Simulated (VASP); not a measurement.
# Re (P6_3/mmc) in VASP: settings compared, part 2 of 2

VASP 6.6.1. Earlier steps stand in the parts before.

## Step 3: Single point, PBE

File INCAR:

```
SYSTEM = Re
  ALGO = Normal
  EDIFF = 1E-6
  ENCUT = 520
  GGA = PE
  ISIF = 2
  ISMEAR = -1
  LASPH = .True.
  LCHARG = .True.
  LELF = .True.
  LREAL = .False.
  LVHAR = .True.
  LWAVE = .False.
  NBANDS = 14
  NELM = 100
  PREC = Accurate
  SIGMA = 0.08
```

File KPOINTS:

```
k-points
0
Gamma
  18 18 8
  0 0 0
```

File POSCAR:

```
Re
1.0
    2.7608000000      0.0000000000      0.0000000000
   -1.3804000000      2.3909229348      0.0000000000
    0.0000000000      0.0000000000      4.4582000000
Re
2
Direct
    0.3333333333      0.6666666667      0.2500000000
    0.6666666667      0.3333333333      0.7500000000
```

Potentials or basis: VASP PAW PBE potentials, release 64 (Re).

Started as:

```sh
$ cat potpaw_PBE.64/Re/POTCAR > POTCAR
$ mpirun -np 1 vasp_std > vasp.out
```

OUTCAR:

```text
SYSTEM = Re
   EDIFF = 1E-6
   ENCUT = 520
   GGA = PE
   ISIF = 2
   ISMEAR = -1
   LASPH = .True.
   LREAL = .False.
   NELM = 100
   PREC = Accurate

 ion  position               nearest neighbor table
   1  0.333  0.667  0.250-   2 2.74   2 2.74   2 2.74   2 2.74   2 2.74   2 2.74
   2  0.667  0.333  0.750-   1 2.74   1 2.74   1 2.74   1 2.74   1 2.74   1 2.74

  LATTYP: Found a hexagonal cell.
 ALAT       =     2.7608000000
 C/A-ratio  =     1.6148217908

  Lattice vectors:

 A1 = (   2.7608000000,   0.0000000000,   0.0000000000)
 A2 = (  -1.3804000000,   2.3909229348,   0.0000000000)
 A3 = (   0.0000000000,   0.0000000000,   4.4582000000)

Analysis of symmetry for initial positions (statically):
=====================================================================
 Subroutine PRICEL returns:
 Original cell was already a primitive cell.

 Routine SETGRP: Setting up the symmetry group for a
 hexagonal supercell.

 Subroutine GETGRP returns: Found 24 space group operations
 (whereof 12 operations were pure point group operations)
 out of a pool of 24 trial point group operations.

The static configuration has the point symmetry D_3d.
 The point group associated with its full space group is D_6h.

Analysis of symmetry for dynamics (positions and initial velocities):
=====================================================================
 Subroutine PRICEL returns:
 Original cell was already a primitive cell.

 Routine SETGRP: Setting up the symmetry group for a
 hexagonal supercell.

 Subroutine GETGRP returns: Found 24 space group operations
 (whereof 12 operations were pure point group operations)
 out of a pool of 24 trial point group operations.

The dynamic configuration has the point symmetry D_3d.
 The point group associated with its full space group is D_6h.

 Subroutine INISYM returns: Found 24 space group operations
 (whereof 12 operations are pure point group operations),
 and found     1 'primitive' translations

----------------------------------------------------------------------------------------
[... 118 lines left out ...]
   GGA     = PE    functional components
   LHFCALC =     F    Hartree Fock is set to
   AEXX    =    0.0000 exact exchange contribution
   IVDW    =     0    specifies the selected vdW correction
   LEPSILON=     F    determine dielectric tensor
   LRPA    =     F    only Hartree local field effects (RPA)
 non-spin polarized calculation
  energy-cutoff  :      520.00
  volume of cell :       29.43
 maximum number of plane-waves:       808
 NGX is ok and might be reduce to    24
   NGX = 11   NGY = 11   NGZ = 17

 number of electron      14.0000000 magnetization

 Free energy of the ion-electron system (eV)
  ---------------------------------------------------
  ext. energy  EPLUGINS =         0.00000000
  ---------------------------------------------------
  free energy    TOTEN  =       -24.85885516 eV

  energy without entropy =      -24.82275810  energy(sigma->0) =      -24.84080663

 E-fermi :   7.8764     XC(G=0): -13.7306

 val. band max:        7.8582168680   @ k =   0.3889  -0.0000   0.5000
 cond. band min:       7.8775865766   @ k =   0.2778  -0.0000   0.5000
 fundamental gap:      0.0193697086
 Fermi energy:         7.8763693414

 k-point     1 :       0.0000    0.0000    0.0000
  band No.  band energies     occupation
      1      -1.9810      2.00000
      2       1.2623      2.00000
      3       6.3053      2.00000
      4       6.3053      2.00000
      5       6.3078      2.00000
      6       7.1419      1.99979
      7       7.1419      1.99979
      8       8.0735      0.15688
      9       8.0735      0.15688
     10       8.5034      0.00079
     11      11.2493      0.00000
     12      11.2493      0.00000
     13      17.9042      0.00000
     14      22.0320      0.00000
[... 377 lines left out ...]
      1       2.3039      2.00000
      2       2.4352      2.00000
      3       2.7569      2.00000
      4       5.5937      2.00000
      5       5.7998      2.00000
      6       6.5084      2.00000
      7       7.2591      1.99911
      8      11.0866      0.00000
      9      11.6845      0.00000
     10      11.9744      0.00000
     11      13.5207      0.00000
     12      16.2952      0.00000
     13      18.0709      0.00000
     14      19.1411      0.00000

 [... further k-points ...]
[... 5 lines left out ...]
  --------------------------------------------------------------------------------------
  -------------------------------------------------------------------------------------
  Total        1.0439342      1.0439342      1.0607297      0.0000000     -0.0000000      0.0000000
  in kB       56.8360169     56.8360169     57.7504310      0.0000000     -0.0000000      0.0000000
  external PRESSURE =      57.1408216 kB  Pullay stress =       0.0000000 kB

 VOLUME and BASIS-vectors are now :
 -----------------------------------------------------------------------------
  energy-cutoff  :      520.00
  volume of cell :       29.43
      direct lattice vectors                 reciprocal lattice vectors
     2.760800000  0.000000000  0.000000000     0.362213851  0.209124264  0.000000000
    -1.380400000  2.390922935  0.000000000     0.000000000  0.418248529  0.000000000
     0.000000000  0.000000000  4.458200000     0.000000000  0.000000000  0.224305774

 POSITION                                       TOTAL-FORCE (eV/Angst)
 -----------------------------------------------------------------------------------
     -0.00000      1.59395      1.11455         0.000000      0.000000      0.000000
      1.38040      0.79697      3.34365        -0.000000     -0.000000      0.000000
 -----------------------------------------------------------------------------------
    total drift:                               -0.000000      0.000000     -0.000000

  FREE ENERGIE OF THE ION-ELECTRON SYSTEM (eV)
  ---------------------------------------------------
  free  energy   TOTEN  =       -24.8588551634 eV

  energy  without entropy=      -24.8227581049  energy(sigma->0) =      -24.84080663
```

OSZICAR:

```text
N       E                     dE             d eps       ncg     rms          rms(c)
DAV:   1     0.203253862322E+02    0.20325E+02   -0.68115E+03 10336   0.124E+03
DAV:   2    -0.252239541659E+02   -0.45549E+02   -0.40507E+02  8482   0.281E+02
DAV:   3    -0.262482899785E+02   -0.10243E+01   -0.99662E+00  8030   0.426E+01
DAV:   4    -0.262581338004E+02   -0.98438E-02   -0.98322E-02  8032   0.291E+00
DAV:   5    -0.262583250454E+02   -0.19125E-03   -0.19122E-03  8002   0.718E-01    0.427E+01
DAV:   6    -0.252251702337E+02    0.10332E+01   -0.78211E-01  8994   0.249E+01    0.175E+01
DAV:   7    -0.248720630696E+02    0.35311E+00   -0.54989E-01  9064   0.202E+01    0.647E-01
DAV:   8    -0.248597145793E+02    0.12348E-01   -0.79367E-03  8864   0.935E-01    0.193E-01
DAV:   9    -0.248588360400E+02    0.87854E-03   -0.51711E-04  9804   0.274E-01    0.383E-02
DAV:  10    -0.248588535913E+02   -0.17551E-04   -0.38577E-05  8164   0.447E-02    0.135E-02
DAV:  11    -0.248588556671E+02   -0.20758E-05   -0.26824E-07  4974   0.221E-02    0.280E-03
DAV:  12    -0.248588551634E+02    0.50375E-06   -0.21538E-07  4034   0.106E-02
   1 F= -.24858855E+02 E0= -.24840807E+02  d E =-.360971E-01
```

Wall time 78 s (1 thread of Intel Xeon 8259CL, shared host); peak memory 0.21 GiB.

What came out:

| Item | Value |
| --- | --- |
| Free energy | -24.8589 eV |
| Pressure | 5.7 GPa |
| Band gap on the k mesh | zero (bands 7 and 8 overlap by 3.27 eV) |

Caveat: the cell stands under pressure; spin-orbit coupling is left out, which moves the levels of the heavy elements.
